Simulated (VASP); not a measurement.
# EuCd (Pm-3m) in VASP: single point with PBEsol

Aim: the single point of EuCd with PBEsol.

Everything below comes from runs of VASP 6.6.1. Logs are shortened: lines on timing, memory, paths and dates and some standing lists are left out, and cuts for length are marked.

## 1. Starting point

It takes space group Pm-3m (No. 221, cubic). Conventional cell: a = 3.917 Å, b = 3.917 Å, c = 3.917 Å, α = 90.00°, β = 90.00°, γ = 90.00°. Eu (site symmetry m-3m) has 8 Cd at 3.39 Å as nearest neighbours. Cd (site symmetry m-3m) is surrounded by 8 Eu at 3.39 Å.

The cell comes from a database or a generator and needn't be the stable form of this composition.

## 2. Single point, PBEsol, collinear spin, typed start

File INCAR:

```
PREC = Accurate ; ENCUT = 520
EDIFF = 1E-7 ; ISMEAR = 1
SIGMA = 0.05 ; LREAL = F
LASPH = T ; NELM = 150
ALGO = Normal ; ISIF = 2
LWAVE = F ; LCHARG = F
ISPIN = 2 ; MAGMOM = 9.1 0
LORBIT = 11 ; LMAXMIX = 6
GGA = PS ; NBANDS = 26
```

File KPOINTS:

```
regular mesh
0
Gamma
  6 6 6
```

File POSCAR:

```
EuCd
1.0
    3.9168540000      0.0000000000      0.0000000000
    0.0000000000      3.9168540000      0.0000000000
    0.0000000000      0.0000000000      3.9168540000
Eu Cd
1 1
Direct
    0.5000000000      0.5000000000      0.5000000000
    0.0000000000      0.0000000000      0.0000000000
```

Potentials or basis: VASP PAW PBE potentials, release 64 (Eu, Cd).

The run is started by

```
$ cat potpaw_PBE.64/Eu/POTCAR potpaw_PBE.64/Cd/POTCAR > POTCAR
$ mpirun -np 1 vasp_std > vasp.out
```

OUTCAR:

```text
PREC = Accurate
   ENCUT = 520
   EDIFF = 1E-7
   ISMEAR = 1
   LREAL = F
   LASPH = T
   NELM = 150
   ISIF = 2
   ISPIN = 2
   LORBIT = 11
   GGA = PS

 ion  position               nearest neighbor table
   1  0.500  0.500  0.500-   2 3.39   2 3.39   2 3.39   2 3.39   2 3.39   2 3.39   2 3.39   2 3.39

   2  0.000  0.000  0.000-   1 3.39   1 3.39   1 3.39   1 3.39   1 3.39   1 3.39   1 3.39   1 3.39

  LATTYP: Found a simple cubic cell.
 ALAT       =     3.9168540000

  Lattice vectors:

 A1 = (   3.9168540000,   0.0000000000,   0.0000000000)
 A2 = (   0.0000000000,   3.9168540000,   0.0000000000)
 A3 = (   0.0000000000,   0.0000000000,   3.9168540000)

Analysis of symmetry for initial positions (statically):
=====================================================================
 Subroutine PRICEL returns:
 Original cell was already a primitive cell.

 Routine SETGRP: Setting up the symmetry group for a
 simple cubic supercell.

 Subroutine GETGRP returns: Found 48 space group operations
 (whereof 48 operations were pure point group operations)
 out of a pool of 48 trial point group operations.

The static configuration has the point symmetry O_h .

Analysis of symmetry for dynamics (positions and initial velocities):
=====================================================================
 Subroutine PRICEL returns:
 Original cell was already a primitive cell.

 Routine SETGRP: Setting up the symmetry group for a
 simple cubic supercell.

 Subroutine GETGRP returns: Found 48 space group operations
 (whereof 48 operations were pure point group operations)
 out of a pool of 48 trial point group operations.

The dynamic configuration has the point symmetry O_h .

Analysis of structural, dynamic, and magnetic symmetry:
=====================================================================
 Subroutine PRICEL returns:
 Original cell was already a primitive cell.

 Routine SETGRP: Setting up the symmetry group for a
 simple cubic supercell.

 Subroutine GETGRP returns: Found 48 space group operations
 (whereof 48 operations were pure point group operations)
 out of a pool of 48 trial point group operations.

The overall configuration has the point symmetry O_h .

 Subroutine INISYM returns: Found 48 space group operations
 (whereof 48 operations are pure point group operations),
 and found     1 'primitive' translations

----------------------------------------------------------------------------------------

                                     Primitive cell

  volume of cell :      60.0914

  direct lattice vectors                    reciprocal lattice vectors
     3.916854000  0.000000000  0.000000000     0.255306938  0.000000000  0.000000000
     0.000000000  3.916854000  0.000000000     0.000000000  0.255306938  0.000000000
     0.000000000  0.000000000  3.916854000     0.000000000  0.000000000  0.255306938

  length of vectors
     3.916854000  3.916854000  3.916854000     0.255306938  0.255306938  0.255306938

  position of ions in fractional coordinates (direct lattice)
     0.500000000  0.500000000  0.500000000
     0.000000000  0.000000000  0.000000000

  ion indices of the primitive-cell ions
   primitive index   ion index
                 1           1
                 2           2

----------------------------------------------------------------------------------------

 KPOINTS: regular mesh

Automatic generation of k-mesh.
 Grid dimensions read from file:
 generate k-points for:    6    6    6

 Generating k-lattice:

  Cartesian coordinates                     Fractional coordinates (reciprocal lattice)
     0.042551156  0.000000000  0.000000000     0.166666667  0.000000000  0.000000000
     0.000000000  0.042551156  0.000000000     0.000000000  0.166666667  0.000000000
     0.000000000  0.000000000  0.042551156     0.000000000  0.000000000  0.166666667

  Length of vectors
     0.042551156  0.042551156  0.042551156

  Shift w.r.t. Gamma in fractional coordinates (k-lattice)
     0.000000000  0.000000000  0.000000000

 Subroutine IBZKPT returns following result:
 ===========================================

 Found     20 irreducible k-points:

 Following reciprocal coordinates:
            Coordinates               Weight
  0.000000  0.000000  0.000000      1.000000
  0.166667  0.000000  0.000000      6.000000
  0.333333  0.000000  0.000000      6.000000
  0.500000  0.000000  0.000000      3.000000
  0.166667  0.166667  0.000000     12.000000
  0.333333  0.166667  0.000000     24.000000
[... 12 lines left out ...]
  0.500000  0.500000  0.333333      6.000000
  0.500000  0.500000  0.500000      1.000000
   k-points           NKPTS =     20   k-points in BZ     NKDIM =     20   number of bands    NBANDS=     26
   number of dos      NEDOS =    301   number of ions     NIONS =      2
   total plane-waves  NPLWV =  27000
   dimension x,y,z NGX =    30 NGY =   30 NGZ =   30
   dimension x,y,z NGXF=    60 NGYF=   60 NGZF=   60
   ions per type =               1   1
   NGX,Y,Z   is equivalent  to a cutoff of  12.73, 12.73, 12.73 a.u.
   NGXF,Y,Z  is equivalent  to a cutoff of  25.47, 25.47, 25.47 a.u.
 SYSTEM =  unknown system
   PREC   = accura    normal or accurate (medium, high low for compatibility)
   ISTART =      0    job   : 0-new  1-cont  2-samecut
   ICHARG =      2    charge: 1-file 2-atom 10-const
   ISPIN  =      2    spin polarized calculation?
   LNONCOLLINEAR =      F non collinear calculations
   LSORBIT =      F    spin-orbit coupling
   LASPH  =      T    aspherical Exc in radial PAW
   ENCUT  =  520.0 eV  38.22 Ry    6.18 a.u.   7.28  7.28  7.28*2*pi/ulx,y,z
   NELM   =    150;   NELMIN=  2; NELMDL= -5     # of ELM steps
   EDIFF  = 0.1E-06   stopping-criterion for ELM
   LREAL  =      F    real-space projection
   EDIFFG = 0.1E-05   stopping-criterion for IOM
   NSW    =      0    number of steps for IOM
   IBRION =     -1    ionic relax: 0-MD 1-quasi-New 2-CG
   NFREE  =      0    steps in history (QN), initial steepest desc. (CG)
   ISIF   =      2    stress and relaxation
   ISYM   =      2    0-nonsym 1-usesym 2-fastsym
   POTIM  = 0.5000    time-step for ionic-motion
   TEBEG  =    0.0;   TEEND  =   0.0 temperature during run
   PSTRESS=    0.0 pullay stress
   NELECT =      29.0000    total number of electrons
   NUPDOWN=      -1.0000    fix difference up-down
   EMIN   =  10.00;   EMAX   =-10.00  energy-range for DOS
   EFERMI =   0.00;   METHOD = LEGACY
   ISMEAR =     1;   SIGMA  =   0.05  broadening in eV -4-tet -1-fermi 0-gaus
   EFERMI_NEDOS =   21; number of points for ismear=-14 and -15
   IALGO  =     38    algorithm
   IMIX   =      4    mixing-type and parameters
     AMIX     =   0.40;   BMIX     =  1.00
     AMIX_MAG =   1.60;   BMIX_MAG =  1.00
  volume/ion in A,a.u.               =      30.05       202.76
  Fermi-wavevector in a.u.,A,eV,Ry     =   1.284114  2.426623 22.435296  1.648948
  Thomas-Fermi vector in A             =   2.416327
   LORBIT       =     11    0 simple, 1 ext, 2 COOP (PROOUT), +10 PAW based schemes
   GGA     = PS    functional components
   LHFCALC =     F    Hartree Fock is set to
   AEXX    =    0.0000 exact exchange contribution
   IVDW    =     0    specifies the selected vdW correction
   LEPSILON=     F    determine dielectric tensor
   LRPA    =     F    only Hartree local field effects (RPA)
 spin polarized calculation
 Methfessel and Paxton  Order N= 1 SIGMA  =   0.05
  energy-cutoff  :      520.00
  volume of cell :       60.09
 maximum number of plane-waves:      1647
 NGX is ok and might be reduce to    30
   NGX = 15   NGY = 15   NGZ = 15

 number of electron      29.0000007 magnetization       6.9604579

 Free energy of the ion-electron system (eV)
  ---------------------------------------------------
  ext. energy  EPLUGINS =         0.00000000
  ---------------------------------------------------
  free energy    TOTEN  =       -13.62880060 eV

  energy without entropy =      -13.62913679  energy(sigma->0) =      -13.62891267

 E-fermi :   2.2189     XC(G=0): -10.0176

 val. band max:        2.1577872738   @ k =   0.3333   0.3333   0.3333
 cond. band min:       2.2317100080   @ k =   0.5000   0.5000   0.1667
 fundamental gap:      0.0739227342
 Fermi energy:         2.2189375476

 spin component 1

 k-point     1 :       0.0000    0.0000    0.0000
  band No.  band energies     occupation
      1     -39.1974      1.00000
      2     -17.8613      1.00000
      3     -17.8613      1.00000
      4     -17.8613      1.00000
      5      -6.3412      1.00000
      6      -6.3412      1.00000
[... 18 lines left out ...]
     25       6.6453      0.00000
     26       9.5903      0.00000
[... 527 lines left out ...]
      3     -18.0474      1.00000
      4     -18.0474      1.00000
      5      -6.2474      1.00000
      6      -6.2474      1.00000
[... 18 lines left out ...]
     25       7.9477      0.00000
     26       9.6389      0.00000
 Fermi energy:         2.2189375476

 spin component 2

 k-point     1 :       0.0000    0.0000    0.0000
  band No.  band energies     occupation
      1     -36.1487      1.00000
      2     -15.6181      1.00000
      3     -15.6181      1.00000
      4     -15.6181      1.00000
      5      -6.3355      1.00000
      6      -6.3355      1.00000
[... 18 lines left out ...]
     25       7.7730      0.00000
     26      10.1178      0.00000
[... 528 lines left out ...]
      4     -15.8563      1.00000
      5      -6.2264      1.00000
      6      -6.2264      1.00000
[... 18 lines left out ...]
     25       9.2187      0.00000
     26      10.5647      0.00000

------------------------ aborting loop because EDIFF is reached ----------------------------------------

  FORCE on cell =-STRESS in cart. coord.  units (eV):
  Direction    XX          YY          ZZ          XY          YZ          ZX
  --------------------------------------------------------------------------------------
  -------------------------------------------------------------------------------------
  Total       -0.8598912     -0.8598912     -0.8598912     -0.0000000     -0.0000000      0.0000000
  in kB      -22.9267193    -22.9267193    -22.9267193     -0.0000000     -0.0000000      0.0000000
  external PRESSURE =     -22.9267193 kB  Pullay stress =       0.0000000 kB

 VOLUME and BASIS-vectors are now :
 -----------------------------------------------------------------------------
  energy-cutoff  :      520.00
  volume of cell :       60.09
      direct lattice vectors                 reciprocal lattice vectors
     3.916854000  0.000000000  0.000000000     0.255306938  0.000000000  0.000000000
     0.000000000  3.916854000  0.000000000     0.000000000  0.255306938  0.000000000
     0.000000000  0.000000000  3.916854000     0.000000000  0.000000000  0.255306938

 POSITION                                       TOTAL-FORCE (eV/Angst)
 -----------------------------------------------------------------------------------
      1.95843      1.95843      1.95843         0.000000      0.000000      0.000000
      0.00000      0.00000      0.00000         0.000000      0.000000      0.000000
 -----------------------------------------------------------------------------------
    total drift:                                0.000000      0.000000      0.000000

  FREE ENERGIE OF THE ION-ELECTRON SYSTEM (eV)
  ---------------------------------------------------
  free  energy   TOTEN  =       -13.6288006045 eV

  energy  without entropy=      -13.6291367950  energy(sigma->0) =      -13.62891267

 total charge

# of ion       s       p       d       f       tot
--------------------------------------------------
    1        2.060   5.698   0.308   6.624  14.690
    2        0.620   0.277   9.445   0.000  10.342
--------------------------------------------------
tot          2.680   5.975   9.752   6.624  25.031

 magnetization (x)

# of ion       s       p       d       f       tot
--------------------------------------------------
    1       -0.005  -0.095   0.066   6.611   6.577
    2       -0.016   0.012   0.002   0.000  -0.003
--------------------------------------------------
tot         -0.021  -0.083   0.067   6.611   6.574
```

It took 71 s on 1 thread of Intel Xeon Platinum 8488C (Sapphire Rapids), shared host; peak memory 0.23 GiB.

Results:

```
Free energy                                           : -13.6288 eV
Pressure                                              : -2.3 GPa
Band gap on the k mesh                                : none (metal or under the smearing width)
Net moment                                            : 6.96 μB per cell
Site moments                                          : Eu +6.58; Cd -0.00 μB
Valence electrons inside the program's atomic spheres : Eu 14.69; Cd 10.34
```

Levels at points of the mesh, in eV from the Fermi level:
Spin up:
```
           k point  band 16  band 17  band 18  band 19  band 20  band 21
(0.00, 0.00, 0.00)    -0.27    -0.24     0.48     0.48     4.37     4.37
(0.50, 0.00, 0.00)    -0.24    -0.19    -0.19     0.76     1.59     1.59
(0.50, 0.50, 0.00)    -0.19    -0.19     0.29     0.29     0.44     3.05
(0.50, 0.50, 0.50)    -0.29    -0.20    -0.20    -0.20     0.49     4.92
```
Spin down:
| k point | band 8 | band 9 | band 10 | band 11 | band 12 | band 13 | band 14 | band 15 |
| --- | --- | --- | --- | --- | --- | --- | --- | --- |
| (0.00, 0.00, 0.00) | -8.37 | -8.37 | -5.95 | 1.17 | 1.17 | 3.64 | 3.64 | 3.64 |
| (0.50, 0.00, 0.00) | -8.36 | -8.34 | -3.37 | -2.51 | 1.53 | 2.19 | 2.19 | 4.03 |
| (0.50, 0.50, 0.00) | -8.45 | -8.22 | -3.20 | 0.32 | 0.32 | 1.11 | 3.90 | 3.90 |
| (0.50, 0.50, 0.50) | -8.21 | -8.21 | -0.97 | -0.97 | -0.97 | -0.62 | 4.19 | 4.19 |

Caveat: the PAW data sets were made with another functional, which shifts forces and pressure a little; spin-orbit coupling is left out, which moves the levels of the heavy elements; without U or exact exchange the f levels are misplaced, which can shift volumes. The state reached can hang on the start; a lower one may exist.
